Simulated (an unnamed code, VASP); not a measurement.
**CuWO4 in two plane-wave programs**

Wanted: the spread between two codes on one cell, functional and k mesh. The cell is taken from a series of runs on this material, whose earlier steps may have relaxed, scaled, displaced or heated it; both programs get it as it stands.

Method: plane waves, with VASP 6.6.1 beside it; PBEsol, DFT+U, in the unnamed code.

## (1) Starting point

The cell holds 12 atoms: 2 Cu, 2 W and 8 O. Cell: a = 4.696 Å, b = 4.874 Å, c = 5.829 Å, α = 88.4°, β = 82.8°, γ = 87.6°.

## (2) the unnamed code: single point, PBEsol, DFT+U, pair 1

The unnamed code runs on its PAW soft_1 files.

A single point takes one fixed geometry, so differences don't come from the geometry; what else differs is listed under the comparison.

input.yaml reads:

```yaml
crystal:
  lattice:
    - [4.6964, 0.0, 0.0]
    - [0.2074845662, 4.8691813598, 0.0]
    - [0.7315390857, 0.1347758051, 5.7810405412]
  atoms:
    - { symbol: Cu, position: [0.4962, 0.7638, 0.6621], spin: 1.0 }
    - { symbol: Cu, position: [0.5038, 0.2362, 0.3379], spin: 1.0 }
    - { symbol: W, position: [0.0166, 0.733, 0.1745] }
    - { symbol: W, position: [0.9834, 0.267, 0.8255] }
    - { symbol: O, position: [0.2481, 0.5829, 0.3556] }
    - { symbol: O, position: [0.7519, 0.4171, 0.6444] }
    - { symbol: O, position: [0.2243, 0.5676, 0.8769] }
    - { symbol: O, position: [0.7757, 0.4324, 0.1231] }
    - { symbol: O, position: [0.7293, 0.9044, 0.3859] }
    - { symbol: O, position: [0.2707, 0.0956, 0.6141] }
    - { symbol: O, position: [0.7845, 0.9488, 0.9036] }
    - { symbol: O, position: [0.2155, 0.0512, 0.0964] }
magnetization:
  spin_polarized: true
kpoints:
  mp_grid: { grid: [6, 6, 6] }
hamiltonian:
  xc: pbesol
  hubbard:
    projectors: ortho-atomic
    sites: [{ species: Cu, l: d, u_eff: 6.0 }]
  pseudopotentials: { kind: paw, paw: { folder: soft_1 }, xc_functional: pbe }
scf:
  occupations: { method: fermi_dirac, width: 0.05 }
  max_iter: 120
  convergence: { dr2_threshold: 1.0e-08 }
output:
  write_density: true
  write_potential: true
  elf: true
  volumetric_format: npy
```

On the command line:

```console
$ dft run input.yaml --threads 2 --pin off --max-ram 5632MiB --backend cpu --events-out ev --progress --plain --runs-dir out
```

Numbers of over 12 decimals in the logs are rounded to 6 here.

The log of the run:

```text
Engine: dft, aarch64-unknown-linux-gnu
Pseudopotentials: kind: paw
Pseudopotential: Cu, paw, valence charge 19, recommended cutoff 420 eV (normal), soft_1/Cu.paw
Pseudopotential: W, paw, valence charge 14, recommended cutoff 420 eV (normal), soft_1/W.paw
Pseudopotential: O, paw, valence charge 6, recommended cutoff 420 eV (normal), soft_1/O.paw
Functional definition: PBEsol
  exchange = pbesol_x
  correlation = pbesol_c
Crystal: 12 atoms, lattice volume = 132.199 Å³
Basis set: ecut = 420 eV, 2573 PW (Γ)
Bands: 70, of which v1, the nominal top of the filled ones, is band 57 counted from 1 (56 counted from 0)
Symmetry: 2 space group operations
Space group: P-1 (ITA 2), of the structure as read, at distance tolerance 5.1e-5 Å
Magnetic group: BNS 2.4 (UNI 4), of the structure as read, at distance tolerance 5.1e-5 Å
k-points: 112 of 216
Non-local potential: Cu, projectors of the file, l = 0: 3, l = 1: 2, l = 2: 3, l = 3: 1
Non-local potential: W, projectors of the file, l = 0: 3, l = 1: 2, l = 2: 2, l = 3: 1
Non-local potential: O, projectors of the file, l = 0: 2, l = 1: 2, l = 2: 1
PAW form: soft (Blöchl's): semilocal exchange-correlation on the pseudo side does not see the compensation charge
PAW frozen core: Cu, regenerated for the run's functional, and the local potential with it (the file was generated under x = pbe(κ = 0.804, μ = 0.219515), c = pbe(β = 0.066725))
PAW frozen core: W, regenerated for the run's functional, and the local potential with it (the file was generated under x = pbe(κ = 0.804, μ = 0.219515), c = pbe(β = 0.066725))
PAW frozen core: O, regenerated for the run's functional, and the local potential with it (the file was generated under x = pbe(κ = 0.804, μ = 0.219515), c = pbe(β = 0.066725))
PAW one-centre angular grid: Cu, 590 points (default); XC on 64 Gauss nodes
PAW one-centre angular grid: W, 590 points (default); XC on 64 Gauss nodes
PAW one-centre angular grid: O, 110 points (default); XC on 64 Gauss nodes
Initial density: superposition of atomic densities (chi_scale 0.1, normalization cell, long waves kept (reshape's long-wave potential 0.13 eV rms))
Starting moments: Σ|m| = 2 μB on 2 of 12 sites
Initial wavefunctions: pseudopotential atomic-orbital guess
Functional: x = pbesol(κ = 0.804, μ = 0.123457), c = pbesol(β = 0.046)
SCF iter   1: F=—  HF=-38181.944203 eV  |F-HF|=—  |Δ(HF+E_count)|=         —  Δρ=1.36e-1 (↑4.94e-2 ↓1.36e-1)  dr2=4.41e1  dr2_m=4.52e0  M=0.236 μB ∫|m|=0.285 μB  β_m=0.30  ethr=3.10e-3  ⟨swp⟩=6.0  Hψ=52554  notcnv=0  defer=1
preconditioner: auto → Kerker (q_TF=auto, 2.662 Å⁻¹)  [metal: Δε(μ)=0.001 eV  Ē_g=13.160 eV  σ=0.050 eV  W_gap=0.00  n_scr=36 (ndim 8)  ℏωp=29.2 eV  f_vac=0.009  D(μ)=5.68/eV (n_scr^D=48)]
spin=Collinear: Kerker preconditioning applied to the charge; magnetization (m = ρ↑ − ρ↓) channel mixes plain (no charge-response kernel on spin).
SCF iter   2: F=—  HF=-38176.660108 eV  |F-HF|=—  |Δ(HF+E_count)|=    5.28e0  Δρ=5.66e-2 (↑4.13e-2 ↓5.66e-2)  dr2=9.67e0  dr2_m=1.47e0  M=0.606 μB ∫|m|=0.641 μB  β_m=0.30  ethr=3.10e-3  ⟨swp⟩=2.0  Hψ=32521  notcnv=0  defer=1307
SCF iter   3: F=—  HF=-38175.325998 eV  |F-HF|=—  |Δ(HF+E_count)|=    1.33e0  Δρ=3.25e-2 (↑2.67e-2 ↓3.25e-2)  dr2=2.95e0  dr2_m=6.18e-1  M=0.723 μB ∫|m|=0.756 μB  β_m=0.30  ethr=3.10e-3  ⟨swp⟩=2.7  Hψ=26076  notcnv=0  defer=1330
SCF iter   4: F=—  HF=-38175.105033 eV  |F-HF|=—  |Δ(HF+E_count)|=   2.21e-1  Δρ=2.09e-2 (↑2.09e-2 ↓1.59e-2)  dr2=6.75e-1  dr2_m=1.33e-1  M=1.024 μB ∫|m|=1.057 μB  β_m=0.30  ethr=2.59e-3  ⟨swp⟩=2.0  Hψ=22508  notcnv=0  defer=1331
SCF iter   5: F=—  HF=-38175.468500 eV  |F-HF|=—  |Δ(HF+E_count)|=   3.63e-1  Δρ=1.32e-2 (↑9.72e-3 ↓1.32e-2)  dr2=2.68e-1  dr2_m=7.92e-2  M=1.422 μB ∫|m|=1.457 μB  β_m=1.00  ethr=5.92e-4  ⟨swp⟩=2.0  Hψ=32312  notcnv=0  defer=1342
SCF iter   6: F=—  HF=-38175.693190 eV  |F-HF|=—  |Δ(HF+E_count)|=   2.25e-1  Δρ=2.37e-2 (↑6.18e-3 ↓2.37e-2)  dr2=5.61e-1  dr2_m=1.97e-1  M=1.908 μB ∫|m|=1.966 μB  β_m=1.00  ethr=2.35e-4  ⟨swp⟩=2.0  Hψ=23871  notcnv=0  defer=1342
SCF iter   7: F=—  HF=-38175.803787 eV  |F-HF|=—  |Δ(HF+E_count)|=   1.11e-1  Δρ=1.14e-2 (↑4.74e-3 ↓1.14e-2)  dr2=3.20e-1  dr2_m=1.82e-2  M=1.994 μB ∫|m|=2.069 μB  β_m=1.00  ethr=2.35e-4  ⟨swp⟩=2.6  Hψ=22640  notcnv=0  defer=1342
SCF iter   8: F=—  HF=-38175.959752 eV  |F-HF|=—  |Δ(HF+E_count)|=   1.56e-1  Δρ=6.57e-3 (↑4.14e-3 ↓6.57e-3)  dr2=1.42e-1  dr2_m=2.19e-3  M=1.999 μB ∫|m|=2.084 μB  β_m=0.30  ethr=2.35e-4  ⟨swp⟩=2.0  Hψ=21617  notcnv=0  defer=1342
Mixer restart at iter 8: flushing history
spin-set hold released at iteration 8 (site moments contracting): the magnetisation degrees of freedom join the quasi-Newton model from the next iteration; the mixer history was flushed
SCF iter   9: F=—  HF=-38176.086743 eV  |F-HF|=—  |Δ(HF+E_count)|=   1.27e-1  Δρ=6.43e-3 (↑2.45e-3 ↓6.43e-3)  dr2=1.02e-1  dr2_m=6.97e-3  M=2.000 μB ∫|m|=2.091 μB  β_m=0.51  ethr=1.25e-4  ⟨swp⟩=1.6  Hψ=16622  notcnv=0  defer=1342
[...]
SCF iter  12: F=—  HF=-38176.254133 eV  |F-HF|=—  |Δ(HF+E_count)|=   4.34e-3  Δρ=9.71e-4 (↑9.71e-4 ↓9.03e-4)  dr2=2.63e-3  dr2_m=1.38e-5  M=2.000 μB ∫|m|=2.104 μB  β_m=0.81  ethr=1.45e-5  ⟨swp⟩=2.0  Hψ=27731  notcnv=0  defer=1340
SCF iter  13: F=—  HF=-38176.255504 eV  |F-HF|=—  |Δ(HF+E_count)|=   1.37e-3  Δρ=5.32e-4 (↑5.32e-4 ↓5.14e-4)  dr2=1.36e-3  dr2_m=6.58e-7  M=2.000 μB ∫|m|=2.103 μB  β_m=0.83  ethr=2.31e-6  ⟨swp⟩=2.0  Hψ=26636  notcnv=0  defer=1340
SCF iter  14: F=—  HF=-38176.255335 eV  |F-HF|=—  |Δ(HF+E_count)|=   1.69e-4  Δρ=2.32e-4 (↑9.72e-5 ↓2.32e-4)  dr2=1.23e-4  dr2_m=1.18e-5  M=2.000 μB ∫|m|=2.103 μB  β_m=0.79  ethr=1.19e-6  ⟨swp⟩=2.0  Hψ=23230  notcnv=0  defer=1340
SCF iter  15: F=—  HF=-38176.255344 eV  |F-HF|=—  |Δ(HF+E_count)|=   8.42e-6  Δρ=9.09e-5 (↑5.16e-5 ↓9.09e-5)  dr2=3.11e-5  dr2_m=1.13e-6  M=2.000 μB ∫|m|=2.103 μB  β_m=0.89  ethr=1.08e-7  ⟨swp⟩=2.0  Hψ=20351  notcnv=0  defer=1340
SCF iter  16: F=—  HF=-38176.255348 eV  |F-HF|=—  |Δ(HF+E_count)|=   4.25e-6  Δρ=6.28e-5 (↑5.70e-5 ↓6.28e-5)  dr2=2.12e-5  dr2_m=1.80e-7  M=2.000 μB ∫|m|=2.103 μB  β_m=0.80  ethr=2.73e-8  ⟨swp⟩=2.0  Hψ=23524  notcnv=0  defer=1340
SCF iter  17: F=—  HF=-38176.255345 eV  |F-HF|=—  |Δ(HF+E_count)|=   2.60e-6  Δρ=4.17e-5 (↑1.21e-5 ↓4.17e-5)  dr2=2.36e-6  dr2_m=4.18e-7  M=2.000 μB ∫|m|=2.103 μB  β_m=0.90  ethr=1.86e-8  ⟨swp⟩=2.0  Hψ=22157  notcnv=0  defer=1340
SCF iter  18: F=—  HF=-38176.255346 eV  |F-HF|=—  |Δ(HF+E_count)|=   3.76e-7  Δρ=1.11e-5 (↑8.82e-6 ↓1.11e-5)  dr2=5.24e-7  dr2_m=1.12e-8  M=2.000 μB ∫|m|=2.103 μB  β_m=0.95  ethr=2.07e-9  ⟨swp⟩=2.0  Hψ=24536  notcnv=0  defer=1340
SCF iter  19: F=—  HF=-38176.255346 eV  |F-HF|=—  |Δ(HF+E_count)|=   4.05e-8  Δρ=8.89e-6 (↑6.63e-6 ↓8.89e-6)  dr2=3.66e-7  dr2_m=7.87e-9  M=2.000 μB ∫|m|=2.103 μB  β_m=0.90  ethr=4.59e-10  ⟨swp⟩=2.0  Hψ=23524  notcnv=0  defer=1340
SCF iter  20: F=—  HF=-38176.255346 eV  |F-HF|=—  |Δ(HF+E_count)|=   2.71e-8  Δρ=2.31e-6 (↑1.29e-6 ↓2.31e-6)  dr2=2.23e-8  dr2_m=1.24e-9  M=2.000 μB ∫|m|=2.103 μB  β_m=0.95  ethr=3.21e-10  ⟨swp⟩=2.0  Hψ=21524  notcnv=0  defer=1340
SCF iter  21: F=-38176.255346 eV  HF=-38176.255346 eV  |F-HF|=8.73e-11  |Δ(HF+E_count)|=   6.77e-9  Δρ=9.29e-7 (↑8.72e-7 ↓9.29e-7)  dr2=3.88e-9  dr2_m=3.15e-10  M=2.000 μB ∫|m|=2.103 μB  ethr=8.77e-12  ⟨swp⟩=9.0  Hψ=44555  notcnv=0
SCF 1 converged in 21 iterations: F = -38176.255346 eV  dr2 = 3.88e-9
  greatest PAW one-centre occupation: 1.000 electrons in one spin orbital (limit 2), on the Cu atom at site 1 (counted from 0), in its partial waves of l = 0
SCF converged after 21 iterations
Magnetization: 2.0000 μB (58.0000 up, 56.0000 down)
Absolute magnetization: 2.0732 μB (∫|ρ↑−ρ↓|, with the PAW one-centre terms)
Spin contamination: 0.0048 ħ² per cell (⟨S²⟩ above its minimum at these occupations)
Per-site moments (μB) at R_I (Å): [(0.681898, 0.795338), (0.681898, 0.795338), (0.0087015, 0.715404), (0.0087015, 0.715404), (0.047780, 0.715404), (0.047780, 0.715404), (0.055838, 0.798482), (0.055838, 0.798482), (0.129075, 0.780691), (0.129075, 0.780691), (0.024283, 0.767423), (0.024283, 0.767423)]
Free energy (F): -38176.255346 eV
Harris-Foulkes:  -38176.255346 eV  (|F-HF|=8.73e-11)
Internal energy: -38176.255344 eV  (E = F + TS)
E sigma→0 (E₀):  -38176.255345 eV
Entropy (-TS):   -0.000002 eV (-0.000 meV/atom)
Fermi energy:    9.723416 eV
--- Per-component energies (eV) ---
  E_band       = -1492.079364
  E_kinetic    = 2683.456841
  E_local      = -15754.380138  (includes V_loc(G=0)·N_el)
  E_nonlocal   = 2155.406741
  E_hartree    = 6476.648008
  E_xc         = -1224.082733
  E_vxc        = -1351.727692  (∫ρ·V_xc dr)
  E_hubbard    = 1.710211  (on-site DFT+U / exact-exchange correction)
  E_vhub       = -52.402519  (the Hubbard potential's part of the band-sum identity)
  E_paw        = -21700.875356  (= ΣΔE_a)
  E_vpaw       = -2125.737998  (= ΣTr[D̂ρ^β])
  E_aug_tail   = 0.008553  (compensation charges beyond the density's cutoff)
  E_ewald      = -10815.285895
  E_core_change = 1.138424  (= ΣΔE_core)
  E_smearing   = -0.000002  (= −TS)
  E_closure    = -0.000000  (closes the sum)
  Σ components = -38176.255346   (vs F -38176.255346, Δ=0.00e0)
--- Band table (eV; the first three rows and the last of 224) ---
  k-point 0 ↑: bands = [... 53 lower, 7.9507, 8.2893, 8.6219, 8.6662, 8.9141, 12.4043, 12.6833, 12.7575, ... 9 higher]
  k-point 1 ↑: bands = [... 53 lower, 7.9445, 8.3876, 8.5565, 8.6203, 8.9412, 12.3801, 12.5219, 12.8832, ... 9 higher]
  k-point 2 ↑: bands = [... 53 lower, 8.0215, 8.2976, 8.4627, 8.6066, 9.0638, 12.1830, 12.5590, 12.9788, ... 9 higher]
  k-point 111 ↓: bands = [... 53 lower, 8.4695, 8.6613, 8.7930, 10.4670, 10.5907, 12.5693, 12.5886, 13.0175, ... 9 higher]
Occupation matrices written to <dir>
```

Wall time 2 min (2 threads of Arm Neoverse V2, shared host); peak memory 1.7 GiB.

(Part 1 of 2 ends here.)

[Lines on the potential files, build, host, timing and source positions are cut from VASP's logs without a mark.]

[Logs are printed without paths, hosts, clocks, repeated set-up lines and the standing remarks that a program may print on its own settings, such as how far it seeks lower states.]

[Hosts, paths, dates, database ids (printed as entryN), source tags and the programs' standing remarks are cut or masked in the printed files.]

[VASP runs that did not converge can be left out without a line of their own.]
